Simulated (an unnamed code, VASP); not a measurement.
# Ca4Ga4Si4H5 in two plane-wave programs

Aim: how closely do two programs agree when they are given the same cell, functional and k mesh? The structure shown is the end of the VASP relaxation below.

Main program and level: unnamed code; plane waves, with VASP 6.6.1 beside it; single point at PBEsol.

**1. Set-up**

The cell holds 17 atoms: 4 Ga, 4 Ca, 4 Si and 5 H. Its edges and angles: a = 8.421 Å, b = 8.421 Å, c = 6.135 Å, α = 114.0°, β = 114.0°, γ = 114.1°. It derives from CaGaSiH. Nearest the centre at fractional (0.083, 0.667, 0.250): Ga4 at 1.21 Å, Si11 at 1.22 Å, H17 at 2.02 Å, H16 at 2.32 Å, H15 at 2.83 Å, Ca6 at 3.05 Å, Ca7 at 3.07 Å, Ca5 at 3.08 Å.

**2. VASP: relaxation, PBEsol**

This run makes the geometry at which the two programs are then compared.

Lines of VASP's logs that name or quote its potential files are left out.

The input, INCAR:

```
SYSTEM = Ca4Ga4Si4H5
PREC = Normal
ENCUT = 280
EDIFF = 1E-05
NELM = 120
ISMEAR = 1
SIGMA = 0.15
LREAL = Auto
ALGO = Fast
GGA = PS
NBANDS = 49
LORBIT = 11
LWAVE = .FALSE.
LCHARG = .FALSE.
KPAR = 3
IBRION = 2
NSW = 60
ISIF = 2
EDIFFG = -0.05
POTIM = 0.4
MAXMIX = 40
ISYM = 0
```

The input, POSCAR:

```
Ca4Ga4Si4H5
1.0
   -6.1183391399      3.5324247494      4.5828855085
    6.1183391399     -3.5324247494      4.5828855085
    2.0394463799      3.5324247494     -4.5828855085
Ga Ca Si H
4 4 4 5
Direct
    0.2788495937      0.2785338775      0.0043361487
    0.7793396275      0.7748632542      0.0006496006
    0.7782432425      0.2761042750      0.5011512263
    0.2770760431      0.7777569213      0.5008418002
    0.8287150855      0.6604734866      0.4975026988
    0.3297025698      0.1644478368      0.5016368337
    0.3295179462      0.6612983619     -0.0030090972
    0.8360883604      0.1669143197      0.0048193995
    0.3761660712      0.5388597474      0.4853317316
    0.8829740772      0.0483032798      0.4998721470
    0.8779230843      0.5513559604      0.0004701332
    0.3851726557      0.0559320935      0.0077542957
    0.4655238748      0.4665964950     -0.0082585067
    0.9648586715      0.9668632011     -0.0049445331
    0.9669350837      0.4680957146      0.4958116048
    0.4688200224      0.9690037421      0.5003852031
    0.0865562538      0.4200838373      0.0052398890
```

The input, KPOINTS:

```
Automatic mesh
0
Gamma
4 4 4
0 0 0
```

Potentials, in the order of the species: Ga, Ca_pv, Si and H (PBE family, release 64).

Launch:

```bash
> mpirun -np 3 vasp_std
```

Numbers of over 12 decimals in the logs are rounded to 6 here.

Output:

```text
[banner, memory and clock lines left out]
running    3 mpi-ranks, on    1 nodes
 distrk:  each k-point on    1 cores,    3 groups
 distr:  one band on    1 cores,    1 groups

 POSCAR found type information on POSCAR GaCaSiH
 POSCAR found :  4 types and      17 ions
|                                                                             |
|               ----> ADVICE to this user running VASP <----                  |
|                                                                             |
|     You enforced a specific xc type in the INCAR file but a different       |
|     [... a line on the potential file left out ...]
|     I HOPE YOU KNOW WHAT YOU ARE DOING!                                     |
|                                                                             |

 LDA part: xc-table for (Slater+PW92), standard interpolation
 POSCAR, INCAR and KPOINTS ok, starting setup
 FFT: planning ... GRIDC
 FFT: planning ... GRID_SOFT
 FFT: planning ... GRID
 WAVECAR not read
 entering main loop
       N       E                     dE             d eps       ncg     rms          rms(c)
DAV:   1     0.525148735593E+03    0.52515E+03   -0.14432E+04  3955   0.117E+03
DAV:   2     0.413410607889E+02   -0.48381E+03   -0.46089E+03  3528   0.391E+02
DAV:   3    -0.608921538057E+02   -0.10223E+03   -0.98299E+02  4440   0.149E+02
DAV:   4    -0.673416917864E+02   -0.64495E+01   -0.63982E+01  5272   0.444E+01
DAV:   5    -0.675242319067E+02   -0.18254E+00   -0.18203E+00  5744   0.792E+00    0.110E+01
RMM:   6    -0.665486666152E+02    0.97557E+00   -0.93848E-01  4830   0.321E+00    0.628E+00
RMM:   7    -0.662780725781E+02    0.27059E+00   -0.11981E+00  4788   0.339E+00    0.983E-01
RMM:   8    -0.662686195108E+02    0.94531E-02   -0.88683E-02  4529   0.163E+00    0.364E-01
RMM:   9    -0.662699046436E+02   -0.12851E-02   -0.22695E-02  5123   0.688E-01    0.167E-01
RMM:  10    -0.662701638230E+02   -0.25918E-03   -0.32850E-03  5395   0.225E-01    0.107E-01
RMM:  11    -0.662702166909E+02   -0.52868E-04   -0.53204E-04  5408   0.869E-02    0.184E-02
RMM:  12    -0.662702265312E+02   -0.98403E-05   -0.12331E-04  4812   0.377E-02    0.126E-02
RMM:  13    -0.662702288989E+02   -0.23678E-05   -0.29996E-05  3185   0.229E-02
   1 F= -.66270229E+02 E0= -.66269534E+02  d E =-.662702E+02
[...]
2 F= -.66339051E+02 E0= -.66338167E+02  d E =-.688226E-01
[...]
WARNING in EDDRMM: call to ZHEGV failed, returncode =   6  3     29
[...]
3 F= -.66347861E+02 E0= -.66346888E+02  d E =-.776320E-01
[...]
4 F= -.66352514E+02 E0= -.66351535E+02  d E =-.465304E-02
[...]
5 F= -.66355535E+02 E0= -.66354545E+02  d E =-.767443E-02
[...]
6 F= -.66355829E+02 E0= -.66354834E+02  d E =-.796823E-02
 curvature:  -1.62 expect dE=-0.310E-02 dE for cont linesearch -0.548E-07
 trial: gam= 0.36452 g(F)=  0.191E-02 g(S)=  0.000E+00 ort = 0.134E-04 (trialstep = 0.150E+01)
 search vector abs. value=  0.262E-02
 bond charge predicted
       N       E                     dE             d eps       ncg     rms          rms(c)
DAV:   1    -0.663568350299E+02   -0.10076E-02   -0.10808E-01  5492   0.251E+00    0.852E-02
RMM:   2    -0.663577416102E+02   -0.90658E-03   -0.10026E-02  4720   0.583E-01    0.155E-01
RMM:   3    -0.663580477479E+02   -0.30614E-03   -0.30116E-03  5250   0.236E-01    0.204E-01
RMM:   4    -0.663580832209E+02   -0.35473E-04   -0.58990E-04  4665   0.113E-01    0.179E-01
RMM:   5    -0.663581552005E+02   -0.71980E-04   -0.27206E-04  5157   0.588E-02    0.145E-01
RMM:   6    -0.663581064558E+02    0.48745E-04   -0.49359E-05  3776   0.394E-02    0.106E-01
RMM:   7    -0.663580588113E+02    0.47644E-04   -0.13489E-04  4287   0.614E-02    0.104E-01
RMM:   8    -0.663580453130E+02    0.13498E-04   -0.73150E-05  4413   0.355E-02    0.879E-02
RMM:   9    -0.663580399030E+02    0.54100E-05   -0.16474E-05  2440   0.197E-02
   7 F= -.66358040E+02 E0= -.66357074E+02  d E =-.221077E-02
 trial-energy change:   -0.002211  1 .order   -0.002159   -0.002862   -0.001455
 step:   2.6122(harm=  3.0451)  dis= 0.00802  next Energy=   -66.358603 (dE=-0.277E-02)
 reached required accuracy - stopping structural energy minimisation
```

Parts of OUTCAR (step 2):

```text
ion  position               nearest neighbor table
   1  0.279  0.279  0.004-  13 1.78   9 2.34  12 2.39  10 2.43   5 3.08   7 3.10   6 3.10   8 3.46
                             6 3.47   5 3.51
   2  0.779  0.775  0.001-  14 1.76  11 2.35  10 2.43   9 2.48   6 3.08   5 3.10   8 3.12   6 3.47
                             5 3.48   7 3.50
   3  0.778  0.276  0.501-  15 1.77  10 2.41  12 2.42  11 2.45   7 3.09   5 3.10   8 3.11   8 3.48
                             7 3.49   6 3.50
   4  0.277  0.778  0.501-  16 1.76  11 2.45  12 2.45   9 2.46   6 3.10   7 3.12   8 3.13   8 3.47
                             7 3.48   5 3.48
   5  0.829  0.660  0.498-  15 2.35  14 2.37  13 2.40  11 3.06   1 3.08   2 3.10   3 3.10  10 3.10
                            12 3.12  12 3.44   2 3.48   9 3.48   4 3.48  11 3.48   1 3.51   6 4.06
   6  0.330  0.164  0.502-  13 2.33  16 2.38  14 2.39   9 3.06  11 3.07  12 3.08   2 3.08   4 3.10
                             1 3.10   2 3.47  10 3.47   1 3.47  11 3.49  12 3.49   3 3.50   8 4.05
   7  0.330  0.661  0.997-  17 2.26  13 2.35  15 2.38  16 2.39   3 3.09   1 3.10  10 3.10   4 3.12
                             9 3.13  12 3.13   9 3.48   4 3.48  10 3.48   3 3.49   2 3.50  11 3.54
   8  0.836  0.167  0.005-  17 2.31  14 2.34  15 2.35  16 2.40   9 3.03  10 3.09   3 3.11  11 3.12
                             2 3.12   4 3.13   1 3.46   4 3.47   3 3.48  10 3.49  12 3.53   9 3.56
   9  0.376  0.539  0.485-   1 2.34   4 2.46   2 2.48   8 3.03   6 3.06   7 3.13   7 3.48   5 3.48
                             8 3.56
  10  0.883  0.048  0.500-   3 2.41   2 2.43   1 2.43   8 3.09   7 3.10   5 3.10   6 3.47   7 3.48
                             8 3.49
  11  0.878  0.551  0.000-   2 2.35   4 2.45   3 2.45   5 3.06   6 3.07   8 3.12   5 3.48   6 3.49
                             7 3.54
  12  0.385  0.056  0.008-   1 2.39   3 2.42   4 2.45   6 3.08   5 3.12   7 3.13   5 3.44   6 3.49
                             8 3.53
  13  0.466  0.467  0.992-   1 1.78   6 2.33   7 2.35   5 2.40
  14  0.965  0.967  0.995-   2 1.76   8 2.34   5 2.37   6 2.39
  15  0.967  0.468  0.496-   3 1.77   5 2.35   8 2.35   7 2.38
  16  0.469  0.969  0.500-   4 1.76   6 2.38   7 2.39   8 2.40
  17  0.087  0.420  0.005-   7 2.26   8 2.31

 Found     36 irreducible k-points:

   k-points           NKPTS =     36   k-points in BZ     NKDIM =     36   number of bands    NBANDS=     49

   dimension x,y,z NGX =    36 NGY =   36 NGZ =   28
   dimension x,y,z NGXF=    72 NGYF=   72 NGZF=   56

   ENCUT  =  280.0 eV  20.58 Ry    4.54 a.u.  11.49 11.49  8.37*2*pi/ulx,y,z

   NELECT =      65.0000    total number of electrons

 k-points in reciprocal lattice and weights: Automatic mesh
   0.00000000  0.00000000  0.00000000       0.016
   0.25000000 -0.00000000  0.00000000       0.031
  -0.25000000  0.00000000  0.25000000       0.031
  -0.00000000  0.25000000 -0.25000000       0.031
   0.00000000 -0.25000000 -0.00000000       0.031
   0.50000000 -0.00000000  0.00000000       0.016
   0.50000000 -0.00000000  0.50000000       0.016
  -0.00000000  0.50000000  0.50000000       0.016
  -0.00000000  0.50000000  0.00000000       0.016
[...]
-0.25000000  0.25000000  0.50000000       0.031
   0.50000000  0.50000000  0.50000000       0.016

 average (electrostatic) potential at core
       1 -12.7114       2 -12.5753       3 -12.7267       4 -12.7321       5 -46.2831
       6 -46.2822       7 -46.1511       8 -46.1717       9 -84.4059      10 -84.3885
      11 -84.4114      12 -84.2960      13 -31.8030      14 -31.7337      15 -31.8180
      16 -31.8249      17 -31.9733

 E-fermi :   4.2932

 k-point     1 :       0.0000    0.0000    0.0000
  band No.  band energies     occupation
    ...
     29       2.3174      2.00000
     30       3.0499      2.00000
     31       3.4765      2.00000
     32       3.4981      2.00000
     33       3.5063      2.00000
     34       4.9209     -0.00000
     35       5.4731     -0.00000
     36       5.5539     -0.00000
     37       6.0312     -0.00000
     38       6.9927     -0.00000
    ...

 k-point     2 :       0.2500   -0.0000    0.0000
  band No.  band energies     occupation
    ...
     29       2.5532      2.00000
     30       2.9452      2.00000
     31       3.2196      2.00000
     32       3.2655      2.00000
     33       4.0691      2.05583
     34       5.6756     -0.00000
     35       5.8713     -0.00000
     36       6.0779     -0.00000
     37       6.1647     -0.00000
     38       6.7585     -0.00000
    ...

 k-point     3 :      -0.2500    0.0000    0.2500
  band No.  band energies     occupation
    ...
     29       2.5498      2.00000
     30       2.9340      2.00000
     31       3.2189      2.00000
     32       3.2692      2.00000
     33       4.0671      2.05467
     34       5.6759     -0.00000
     35       5.8717     -0.00000
     36       6.0802     -0.00000
     37       6.1635     -0.00000
     38       6.7624     -0.00000
    ...

  Total        1.6022162      1.3825302      0.0668857     -0.0602204      0.0139745      0.0472829
  in kB        9.7189087      8.3863115      0.4057228     -0.3652921      0.0847679      0.2868141
  external PRESSURE =       6.1703143 kB  Pullay stress =       0.0000000 kB

  energy-cutoff  :      280.00
  volume of cell :      264.13
      direct lattice vectors                 reciprocal lattice vectors
    -6.118339140  3.532424749  4.582885509     0.000000000  0.141545832  0.109101569
     6.118339140 -3.532424749  4.582885509     0.122582286  0.070772916  0.109101569
     2.039446380  3.532424749 -4.582885509     0.122582286  0.212318748  0.000000000

 POSITION                                       TOTAL-FORCE (eV/Angst)
 -----------------------------------------------------------------------------------
      2.02533      3.53353     -2.05149        -0.012992     -0.027461      0.017496
      2.03483      3.52404      2.51660        -0.001826      0.013392     -0.015101
     -2.04220      3.53041      2.52246         0.012438     -0.001406      0.017235
      4.09201      0.01064      2.52270        -0.016513     -0.025443      0.007820
     -0.00329      2.35573      4.55674         0.019710     -0.005398      0.007942
     -0.00271      2.34418     -0.02613         0.002320     -0.016293      0.012727
      4.07664      2.34986      0.00387         0.000522      0.003467      0.006397
     -4.08345      2.35912      4.55936        -0.013375     -0.014279     -0.010549
      2.03308      1.16760      1.97895        -0.010609      0.009075      0.004223
     -4.08815      4.70552      1.97633        -0.002607      0.033674      0.013364
     -2.03595      1.17897      6.55248        -0.024671     -0.012337     -0.002046
     -2.03708      1.18337      1.97093         0.040263     -0.020739      0.001018
      2.04084      3.51016     -0.27069         0.009180      0.022706     -0.034306
      2.03469      3.51739      4.29677        -0.009874      0.021985     -0.032429
     -2.03781      3.53638      4.30214         0.004097      0.030812     -0.026724
      4.07005     -0.00750      4.29615        -0.012542     -0.018422     -0.005900
      2.05784     -1.15588      2.31034         0.016478      0.006668      0.038832
 -----------------------------------------------------------------------------------
    total drift:                                0.017187      0.033378      0.009907

  FREE ENERGIE OF THE ION-ELECTRON SYSTEM (eV)
  ---------------------------------------------------
  free  energy   TOTEN  =       -66.3580399030 eV

  energy  without entropy=      -66.3551407110  energy(sigma->0) =      -66.35707351

 reached required accuracy - stopping structural energy minimisation

 total charge
# of ion       s       p       d       tot
------------------------------------------
    1        1.122   1.351   0.151   2.624
    2        1.136   1.378   0.138   2.652
    3        1.121   1.348   0.151   2.621
    4        1.121   1.349   0.153   2.623
    5        0.182   6.153   0.555   6.890
    6        0.182   6.153   0.555   6.891
    7        0.190   6.163   0.588   6.941
    8        0.189   6.160   0.578   6.927
    9        0.774   0.914   0.000   1.688
   10        0.773   0.916   0.000   1.689
   11        0.775   0.912   0.000   1.687
   12        0.769   0.938   0.000   1.707
   13        0.519   0.007   0.000   0.526
   14        0.522   0.007   0.000   0.529
   15        0.521   0.007   0.000   0.528
   16        0.520   0.007   0.000   0.528
   17        0.462   0.010   0.000   0.472
--------------------------------------------------
tot         10.878  33.776   2.870  47.523

[... 3 further parts left out ...]
```

CONTCAR:

```
Ca4Ga4Si4H5
   1.00000000000000
    -6.1183391398999998    3.5324247494000001    4.5828855085000004
     6.1183391398999998   -3.5324247494000001    4.5828855085000004
     2.0394463799000002    3.5324247494000001   -4.5828855085000004
  Ga              Ca              Si              H
     4     4     4     5
Direct
     0.2763352016845196    0.2745266314204176    0.9985029765929876
     0.7733783097688688    0.7734057214578419    0.9976545598694881
     0.7749200420377127    0.2747250656228600    0.4992356162450678
     0.2767364078633805    0.7775912670071552    0.5038659657053476
     0.8305917187141507    0.6634669253623613    0.4997633390401963
     0.3289576414662521    0.1627208785122649    0.4973804567421379
     0.3330352612339841    0.6664523272266254    0.9986425070151932
     0.8313573317896480    0.1638370390630397    0.0003275080617650
     0.3811756884123352    0.5477613173617134    0.4971228984595619
     0.8816677788706617    0.0475089350437566    0.4979351789091907
     0.8817644632212542    0.5487545076042528    0.0007464232297689
     0.3825327655119689    0.0490723594007295    0.0015423537900553
     0.4673165040093819    0.4690627251890519    0.9954441642812671
     0.9666569735107255    0.9671372742249013    0.9962247921230473
     0.9699294832169979    0.4698508751969114    0.5010398830671180
     0.4676548916923872    0.9671011214424730    0.4973231602053589
     0.0884518002957637    0.4225114330636312    0.0068387918624386
```

The data set Ga keeps the semicore shell frozen, which is cheaper and a little less accurate.

[end of part 1 of 2]

[Lines on the potential files, build, host, timing and source positions are cut from VASP's logs without a mark.]

[Logs are printed without paths, hosts, clocks, repeated set-up lines and the standing remarks that a program may print on its own settings, such as how far it seeks lower states.]

[Hosts, paths, dates, database ids (printed as entryN), source tags and the programs' standing remarks are cut or masked in the printed files.]
